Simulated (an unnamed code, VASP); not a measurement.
**Cross-check of H15C9Cl4 (amorphous poly(vinyl chloride) at 500 K) between VASP and the unnamed code**

Aim: how closely do two programs agree when they are given the same cell, functional and k mesh? Of the first pair: The structure shown is the start of the unnamed-code relaxation below; VASP solves that cell, so the two are compared at the walk's first step.

Main program and level: unnamed code; plane waves, with VASP 6.6.1 beside it; PBE with D3(BJ).

## Step 1: Set-up

The cell holds 112 atoms: 36 C, 16 Cl and 60 H. Its edges and angles: a = 11.233 Å, b = 11.233 Å, c = 11.233 Å, α = 90.0°, β = 90.0°, γ = 90.0°. As first built, before any earlier steps moved the atoms or strained the cell (in the runner's words): 2 poly(vinyl chloride) chains of 8 units placed at random, at 1.24 g/cm^3; overlaps pushed apart, then 20 ps at 800 K with MMFF94 bonds, angles, torsions, charges and radii (Halgren, J. Comput. Chem. 17, 490 (1996)) in harmonic and 12-6 forms; charges of ions scaled by 0.8. Snapshot after 30 ps at 500 K and fixed volume.

## Step 2: unnamed code: relaxation, PBE with D3(BJ)

The unnamed code runs on its default PAW (the set named soft_2) files.

The two programs are compared at the cell with which this relaxation starts, whose forces are those of its first step.

input.yaml

```yaml
crystal:
  lattice:
    - [11.2328, 0.0, 0.0]
    - [0.0, 11.2328, 0.0]
    - [0.0, 0.0, 11.2328]
  atoms:
    - { symbol: C, position: [0.99898, 0.19185, 0.27766] }
    - { symbol: C, position: [0.04589, 0.24879, 0.16685] }
    - { symbol: C, position: [0.95437, 0.33361, 0.1181] }
    - { symbol: Cl, position: [0.89449, 0.43908, 0.22262] }
    - { symbol: C, position: [0.97898, 0.38649, 0.99793] }
    - { symbol: C, position: [0.87483, 0.46107, 0.94627] }
    - { symbol: Cl, position: [0.92337, 0.61052, 0.9307] }
    - { symbol: C, position: [0.81922, 0.41759, 0.82685] }
    - { symbol: C, position: [0.90146, 0.36802, 0.72445] }
    - { symbol: Cl, position: [0.01572, 0.47207, 0.68816] }
    - { symbol: C, position: [0.84424, 0.33943, 0.60823] }
    - { symbol: C, position: [0.73009, 0.26021, 0.61774] }
    - { symbol: Cl, position: [0.75272, 0.13591, 0.71807] }
    - { symbol: C, position: [0.69354, 0.22187, 0.49093] }
    - { symbol: C, position: [0.55488, 0.20436, 0.48192] }
    - { symbol: Cl, position: [0.48494, 0.12324, 0.598] }
    - { symbol: C, position: [0.51456, 0.12214, 0.37548] }
    - { symbol: C, position: [0.47221, 0.20683, 0.27964] }
    - { symbol: Cl, position: [0.32834, 0.26014, 0.32287] }
    - { symbol: C, position: [0.44283, 0.15079, 0.15666] }
    - { symbol: C, position: [0.4404, 0.24774, 0.06616] }
    - { symbol: Cl, position: [0.59376, 0.27993, 0.02875] }
    - { symbol: C, position: [0.36555, 0.20536, 0.96365] }
    - { symbol: C, position: [0.36335, 0.27535, 0.85656] }
    - { symbol: Cl, position: [0.25151, 0.23332, 0.75321] }
    - { symbol: C, position: [0.33655, 0.40688, 0.877] }
    - { symbol: H, position: [0.93654, 0.12696, 0.24367] }
    - { symbol: H, position: [0.07868, 0.16885, 0.33332] }
    - { symbol: H, position: [0.94794, 0.2503, 0.33899] }
    - { symbol: H, position: [0.13338, 0.28909, 0.17394] }
[... 76 atom lines left out ...]
    - { symbol: H, position: [0.0403, 0.72428, 0.75234] }
    - { symbol: H, position: [0.09233, 0.76011, 0.60849] }
    - { symbol: H, position: [0.91912, 0.85376, 0.66193] }
    - { symbol: H, position: [0.03914, 0.08938, 0.66795] }
    - { symbol: H, position: [0.97982, 0.02104, 0.53531] }
    - { symbol: H, position: [0.12314, 0.00777, 0.5677] }
kpoints:
  mp_grid: { grid: [1, 1, 1] }
hamiltonian:
  xc: pbe
  dispersion: d3bj
scf:
  occupations: { method: fermi_dirac, width: 0.05 }
output:
  forces: true
relax:
  f_tol: 0.05
  max_steps: 150
  cell: {}
```

Started as:

```console
$ dft run input.yaml --threads 4 --pin off --max-ram 8192MiB --backend cpu --events-out ev --progress --plain --runs-dir out
```

Numbers of over 12 decimals in the logs are rounded to 6 here.

What it wrote:

```text
Engine: dft, x86_64-unknown-linux-gnu
Pseudopotentials: kind: paw
Pseudopotential: C, paw, valence charge 4, recommended cutoff 420 eV (normal), C.paw
Pseudopotential: Cl, paw, valence charge 7, recommended cutoff 420 eV (normal), Cl.paw
Pseudopotential: H, paw, valence charge 1, recommended cutoff 420 eV (normal), H.paw
Functional definition: PBE
  parameter kappa = 0.804
  parameter beta = 0.066725
  exchange = pbe_x(kappa = kappa, mu = beta*pi^2/3)
  correlation = pbe_c(beta = beta)
Crystal: 112 atoms, lattice volume = 1417.307 Å³
Basis set: ecut = 420 eV, 27633 PW (Γ), exchange–correlation on 160×160×160 points (8 copies of the dense FFT grid, shifted against one another)
Bands: 270, of which v1, the nominal top of the filled ones, is band 158 counted from 1 (157 counted from 0)
Symmetry: 1 space group operations
Space group: P1 (ITA 1), of the structure as read, at distance tolerance 1.1e-4 Å
k-points: 1
Non-local potential: C, projectors of the file, l = 0: 2, l = 1: 2, l = 2: 1
Non-local potential: Cl, projectors of the file, l = 0: 2, l = 1: 2, l = 2: 2
Non-local potential: H, projectors of the file, l = 0: 2, l = 1: 1
PAW form: soft (Blöchl's): semilocal exchange-correlation on the pseudo side does not see the compensation charge
PAW one-centre angular grid: C, 110 points (default); XC on 64 Gauss nodes
PAW one-centre angular grid: Cl, 110 points (default); XC on 64 Gauss nodes
PAW one-centre angular grid: H, 110 points (default); XC on 64 Gauss nodes
Initial density: superposition of atomic densities (neutral atoms: chi_scale 0, normalization atom), corrected by the library's trained network
Initial wavefunctions: pseudopotential atomic-orbital guess
Functional: x = pbe(κ = 0.804, μ = 0.219515), c = pbe(β = 0.066725)
SCF iter   1: F=—  HF=-27280.338168 eV  |F-HF|=—  |Δ(HF+E_count)|=         —  Δρ=3.61e-3  dr2=2.94e-1  ethr=1.77e-3  ⟨swp⟩=6.0  Hψ=1214  notcnv=0  defer=36
preconditioner: auto → Resta (q_TF=auto, 2.125 Å⁻¹)  ε∞=2.5  [insulator: Δε(μ)=4.893 eV  Ē_g=14.556 eV  σ=0.050 eV  W_gap=1.00  n_scr=250 (ndim 8)  ℏωp=17.5 eV  f_vac=0.232  D(μ)=0.00/eV (n_scr^D=0)  ε∞_Penn≈2.5]
SCF iter   2: F=—  HF=-27280.292486 eV  |F-HF|=—  |Δ(HF+E_count)|=   4.57e-2  Δρ=1.70e-3  dr2=5.38e-2  ethr=9.29e-5  ⟨swp⟩=2.0  Hψ=379  notcnv=0  defer=108
SCF iter   3: F=—  HF=-27280.292498 eV  |F-HF|=—  |Δ(HF+E_count)|=   1.23e-5  Δρ=6.09e-4  dr2=9.77e-3  ethr=1.70e-5  ⟨swp⟩=2.0  Hψ=281  notcnv=0  defer=108
SCF iter   4: F=—  HF=-27280.292364 eV  |F-HF|=—  |Δ(HF+E_count)|=   1.34e-4  Δρ=1.85e-4  dr2=9.88e-4  ethr=3.09e-6  ⟨swp⟩=2.0  Hψ=290  notcnv=0  defer=108
SCF iter   5: F=—  HF=-27280.292380 eV  |F-HF|=—  |Δ(HF+E_count)|=   1.60e-5  Δρ=8.02e-5  dr2=1.28e-4  ethr=3.13e-7  ⟨swp⟩=2.0  Hψ=311  notcnv=0  defer=108
SCF iter   6: F=—  HF=-27280.292357 eV  |F-HF|=—  |Δ(HF+E_count)|=   2.24e-5  Δρ=2.61e-5  dr2=1.16e-5  ethr=4.05e-8  ⟨swp⟩=2.0  Hψ=320  notcnv=0  defer=108
SCF iter   7: F=—  HF=-27280.290954 eV  |F-HF|=—  |Δ(HF+E_count)|=   1.40e-3  Δρ=7.07e-6  dr2=8.18e-7  ethr=3.67e-9  ⟨swp⟩=2.0  Hψ=407  notcnv=0  defer=108
SCF iter   8: F=—  HF=-27280.290954 eV  |F-HF|=—  |Δ(HF+E_count)|=   2.92e-7  Δρ=2.38e-6  dr2=1.12e-7  ethr=3.16e-11  ⟨swp⟩=5.0  Hψ=740  notcnv=0
SCF iter   9: F=-27280.290954 eV  HF=-27280.290954 eV  |F-HF|=8.58e-9  |Δ(HF+E_count)|=   8.61e-9  Δρ=8.37e-7  dr2=1.44e-8  ethr=3.16e-11  ⟨swp⟩=4.0  Hψ=677  notcnv=0
SCF 1 converged in 9 iterations: F = -27280.290954 eV  dr2 = 1.44e-8
  greatest PAW one-centre occupation: 0.910 electrons in one spin orbital (limit 2), on the Cl atom at site 18 (counted from 0), in its partial waves of l = 0
relax step   1: F+E_penalty+E_count = -27280.29095441 eV  Δ(F+E_penalty+E_count) = +0.000e0 eV  max|allowed force component| = 4.342e0 eV/Å  Δτ_max = 0.0000 Å  P = +1.142 GPa  Ω = 1417.307 Å³  (9 SCF iters, dr2 threshold 1.00e-7 eV, accepted)
Crystal: 112 atoms, lattice volume = 1432.842 Å³
Basis set: ecut = 420 eV, 28019 PW (Γ), exchange–correlation on 160×160×160 points (8 copies of the dense FFT grid, shifted against one another)
Initial density: handed on by an earlier stage of this run
Initial wavefunctions: those handed on with the density
iter 1 solved again at ethr=5.78e-4 eV; its pass at ethr=3.10e-3 eV (dr2=1.83e0 eV) is discarded
SCF iter   1: F=—  HF=-27285.517613 eV  |F-HF|=—  |Δ(HF+E_count)|=         —  Δρ=1.63e-2  dr2=1.92e0  ethr=5.78e-4  ⟨swp⟩=6.0  Hψ=1318  notcnv=0
preconditioner: auto → Resta (q_TF=auto, 2.121 Å⁻¹)  ε∞=2.4  [insulator: Δε(μ)=5.095 eV  Ē_g=14.519 eV  σ=0.050 eV  W_gap=1.00  n_scr=250 (ndim 8)  ℏωp=17.4 eV  f_vac=0.240  D(μ)=0.00/eV (n_scr^D=0)  ε∞_Penn≈2.4]
SCF iter   2: F=—  HF=-27285.153531 eV  |F-HF|=—  |Δ(HF+E_count)|=   3.64e-1  Δρ=7.64e-3  dr2=3.43e-1  ethr=5.78e-4  ⟨swp⟩=5.0  Hψ=453  notcnv=0  defer=1
[...]
- { symbol: C, position: [0.944852, 0.505492, 0.924412] }
    - { symbol: Cl, position: [1.069497, 0.609952, 0.884299] }
    - { symbol: C, position: [0.879967, 0.472748, 0.805464] }
    - { symbol: C, position: [0.942745, 0.395602, 0.695490] }
    - { symbol: Cl, position: [0.063987, 0.473721, 0.595971] }
    - { symbol: C, position: [0.853951, 0.351265, 0.601195] }
    - { symbol: C, position: [0.749386, 0.271077, 0.657694] }
    - { symbol: Cl, position: [0.812469, 0.154603, 0.745017] }
    - { symbol: C, position: [0.680704, 0.219910, 0.547988] }
    - { symbol: C, position: [0.545435, 0.188590, 0.579158] }
    - { symbol: Cl, position: [0.521043, 0.082978, 0.708088] }
    - { symbol: C, position: [0.490333, 0.138529, 0.459666] }
    - { symbol: C, position: [0.463957, 0.230620, 0.363056] }
    - { symbol: Cl, position: [0.342797, 0.324513, 0.440642] }
    - { symbol: C, position: [0.423881, 0.178631, 0.237179] }
    - { symbol: C, position: [0.418958, 0.268757, 0.132085] }
    - { symbol: Cl, position: [0.576557, 0.308256, 0.067474] }
    - { symbol: C, position: [0.347314, 0.226396, 1.022345] }
    - { symbol: C, position: [0.357334, 0.307051, 0.906094] }
    - { symbol: Cl, position: [0.247322, 0.255178, 0.798418] }
    - { symbol: C, position: [0.337698, 0.435924, 0.938609] }
    - { symbol: H, position: [0.778163, 0.115486, 0.144674] }
    - { symbol: H, position: [-0.116512, 0.078325, 0.254212] }
    - { symbol: H, position: [0.790343, 0.203304, 0.286931] }
    - { symbol: H, position: [0.012923, 0.252273, 0.196973] }
    - { symbol: H, position: [-0.012580, 0.176054, 0.051197] }
    - { symbol: H, position: [0.815569, 0.313701, 0.026301] }
    - { symbol: H, position: [0.057873, 0.438950, 0.060981] }
    - { symbol: H, position: [0.043079, 0.343044, 0.927090] }
    - { symbol: H, position: [0.880218, 0.555548, -0.00699098] }
    - { symbol: H, position: [0.795727, 0.425401, 0.844489] }
    - { symbol: H, position: [0.849937, 0.552683, 0.763174] }
    - { symbol: H, position: [0.988849, 0.321745, 0.732930] }
    - { symbol: H, position: [0.812807, 0.427226, 0.560619] }
    - { symbol: H, position: [0.906975, 0.304891, 0.519028] }
    - { symbol: H, position: [0.686210, 0.317225, 0.731488] }
    - { symbol: H, position: [0.685726, 0.286521, 0.472242] }
    - { symbol: H, position: [0.730754, 0.143738, 0.503326] }
    - { symbol: H, position: [0.493179, 0.265155, 0.619101] }
    - { symbol: H, position: [0.553953, 0.074549, 0.408315] }
    - { symbol: H, position: [0.404682, 0.091445, 0.491669] }
    - { symbol: H, position: [0.543174, 0.289450, 0.340070] }
    - { symbol: H, position: [0.486435, 0.108326, 0.199134] }
    - { symbol: H, position: [0.332488, 0.137872, 0.258334] }
    - { symbol: H, position: [0.381638, 0.351160, 0.175533] }
[...]
- { symbol: C, position: [0.866410, 0.827570, 0.248810] }
    - { symbol: C, position: [-0.041322, 0.850107, 0.129455] }
    - { symbol: C, position: [0.093089, 0.843504, 0.151123] }
    - { symbol: Cl, position: [0.131386, 0.965857, 0.259520] }
    - { symbol: C, position: [0.125380, 0.727616, 0.206275] }
    - { symbol: C, position: [0.255001, 0.716898, 0.241877] }
    - { symbol: Cl, position: [0.266128, 0.570650, 0.305233] }
    - { symbol: C, position: [0.358694, 0.735470, 0.132755] }
    - { symbol: C, position: [0.485546, 0.726078, 0.176623] }
    - { symbol: Cl, position: [0.510192, 0.850623, 0.286430] }
    - { symbol: C, position: [0.590212, 0.710157, 0.066854] }
    - { symbol: C, position: [0.595381, 0.784612, 0.945909] }
    - { symbol: Cl, position: [0.638728, 0.935678, -0.020387] }
    - { symbol: C, position: [0.685969, 0.732404, 0.836432] }
    - { symbol: C, position: [0.686527, 0.786434, 0.703070] }
    - { symbol: Cl, position: [0.808482, 0.717539, 0.592685] }
    - { symbol: C, position: [0.565210, 0.780402, 0.644018] }
    - { symbol: C, position: [0.478254, 0.677372, 0.673634] }
    - { symbol: Cl, position: [0.544852, 0.538487, 0.611232] }
    - { symbol: C, position: [0.355719, 0.689273, 0.619242] }
    - { symbol: C, position: [0.288601, 0.803735, 0.655668] }
    - { symbol: Cl, position: [0.284629, 0.833631, 0.831549] }
    - { symbol: C, position: [0.160218, 0.800357, 0.614280] }
    - { symbol: C, position: [1.083218, 0.911146, 0.631873] }
    - { symbol: Cl, position: [0.998734, 0.922706, 0.795407] }
    - { symbol: C, position: [0.152891, 0.024581, 0.602325] }
[...]
- { symbol: H, position: [0.295775, 0.614896, 0.650776] }
    - { symbol: H, position: [0.341435, 0.878546, 0.613301] }
    - { symbol: H, position: [0.107407, 0.725998, 0.657783] }
    - { symbol: H, position: [0.173463, 0.781112, 0.508286] }
    - { symbol: H, position: [1.009407, 0.899756, 0.569911] }
    - { symbol: H, position: [0.090028, 0.098324, 0.607367] }
    - { symbol: H, position: [1.201155, 0.018696, 0.502902] }
    - { symbol: H, position: [0.219826, 0.042918, 0.671083] }
```

The job ended after 2.7 min (4 threads of Intel Xeon 6975P-C (Granite Rapids), shared host; peak memory 1.6 GiB).

The column dr2 measures how far the density is from self-consistency, as an energy; F and HF (Harris–Foulkes) agree once it is small.

## Step 3: VASP: single point, PBE with D3(BJ), start cell, pair 1

The same cell, functional, mesh and smearing now go to VASP, with its own data sets.

Lines of VASP's logs that name or quote its potential files are left out.

INCAR

```
SYSTEM = H15C9Cl4
PREC = Accurate
ENCUT = 520
EDIFF = 1E-06
NELM = 120
ISMEAR = -1
SIGMA = 0.05
LREAL = Auto
ALGO = Normal
GGA = PE
IVDW = 12
NBANDS = 240
LORBIT = 11
LWAVE = .FALSE.
LCHARG = .FALSE.
ISIF = 2
LASPH = .TRUE.
GGA_COMPAT = .FALSE.
EFERMI = MIDGAP
NCORE = 4
```

POSCAR

```
H15C9Cl4
1.0
   11.2328000000      0.0000000000      0.0000000000
    0.0000000000     11.2328000000      0.0000000000
    0.0000000000      0.0000000000     11.2328000000
C Cl H
36 16 60
Direct
    0.9989762125      0.1918488712      0.2776600669
    0.0458923866      0.2487892600      0.1668506517
    0.9543657859      0.3336122783      0.1181005626
    0.9789811979      0.3864931273      0.9979257175
    0.8748308525      0.4610693683      0.9462734136
    0.8192169361      0.4175895591      0.8268463785
    0.9014582295      0.3680204401      0.7244498255
    0.8442418631      0.3394256107      0.6082276903
    0.7300940104      0.2602111673      0.6177444626
    0.6935403461      0.2218681006      0.4909283527
    0.5548839114      0.2043568834      0.4819190229
    0.5145644897      0.1221422976      0.3754807350
    0.4722063956      0.2068317784      0.2796364219
    0.4428281461      0.1507905420      0.1566572894
    0.4403977637      0.2477387650      0.0661633787
    0.3655544477      0.2053628659      0.9636510932
    0.3633466277      0.2753543195      0.8565629229
    0.3365501033      0.4068798519      0.8770030625
    0.9306228189      0.8448294281      0.2149419557
    0.0283811694      0.9020992095      0.1441670821
    0.1528025069      0.8717861976      0.1931219286
    0.1726817890      0.7429225126      0.1977601310
    0.2991507015      0.6995584360      0.2285093654
    0.3977013745      0.7528666049      0.1517074995
    0.5259507870      0.7114165658      0.1697528666
    0.5949807706      0.7062709209      0.0523734065
    0.5937166156      0.8064774589      0.9626273057
    0.6679367566      0.7736183320      0.8528594829
    0.6238426750      0.8275496759      0.7421301902
    0.4906167652      0.8192169361      0.7140962182
[... 76 atom lines left out ...]
    0.0403016167      0.7242806780      0.7523413575
    0.0923278257      0.7601132398      0.6084858628
    0.9191207891      0.8537586354      0.6619275693
    0.0391442917      0.0893810982      0.6679456591
    0.9798180329      0.0210366071      0.5353073143
    0.1231393775      0.0077718823      0.5677035111
```

KPOINTS

```
Automatic mesh
0
Gamma
1 1 1
0 0 0
```

The projector-augmented-wave data sets are C, Cl and H (PBE family, release 64).

Started as:

```console
$ mpirun -np 16 vasp_gam
```

What it wrote:

```text
[banner, memory and clock lines left out]
running   16 mpi-ranks, on    1 nodes
[...]
LDA part: xc-table for (Slater+PW92), standard interpolation
 POSCAR, INCAR and KPOINTS ok, starting setup
[...]
entering main loop
       N       E                     dE             d eps       ncg     rms          rms(c)
DAV:   1     0.247586016634E+04    0.24759E+04   -0.15485E+05   480   0.119E+03
DAV:   2    -0.306185122862E+03   -0.27820E+04   -0.26303E+04   624   0.265E+02
DAV:   3    -0.620026613285E+03   -0.31384E+03   -0.31079E+03   600   0.930E+01
DAV:   4    -0.629028113059E+03   -0.90015E+01   -0.89545E+01   616   0.181E+01
[...]
DAV:  17    -0.579745472421E+03    0.15017E-04   -0.19009E-05   648   0.160E-02    0.120E-02
DAV:  18    -0.579745472595E+03   -0.17408E-06   -0.12633E-05   704   0.112E-02    0.468E-03
DAV:  19    -0.579745472643E+03   -0.47845E-07   -0.47373E-06   600   0.440E-03
   1 F= -.58697665E+03 E0= -.58697665E+03  d E =-.189729E-20
```

Parts of OUTCAR (step 3):

```text
  FREE ENERGIE OF THE ION-ELECTRON SYSTEM (eV)
  ---------------------------------------------------
  free  energy   TOTEN  =      -586.9766525130 eV

  energy  without entropy=     -586.9766525130  energy(sigma->0) =     -586.97665251
```

The run ends at a pressure of 1.01 GPa, with forces up to 4.5 eV/Å.

(Continued in part 2 of 2.)

[Lines on the potential files, build, host, timing and source positions are cut from VASP's logs without a mark.]

[Logs are printed without paths, hosts, clocks, repeated set-up lines and the standing remarks that a program may print on its own settings, such as how far it seeks lower states.]

[Hosts, paths, dates, database ids (printed as entryN), source tags and the programs' standing remarks are cut or masked in the printed files.]

[VASP runs that did not converge can be left out without a line of their own.]

[The MMFF94 radii named for the starting cell were scaled by 0.96; in molecules described by MMFF94, hydrogen bound to N, O or S took a small fixed 12-6 site in their place.]
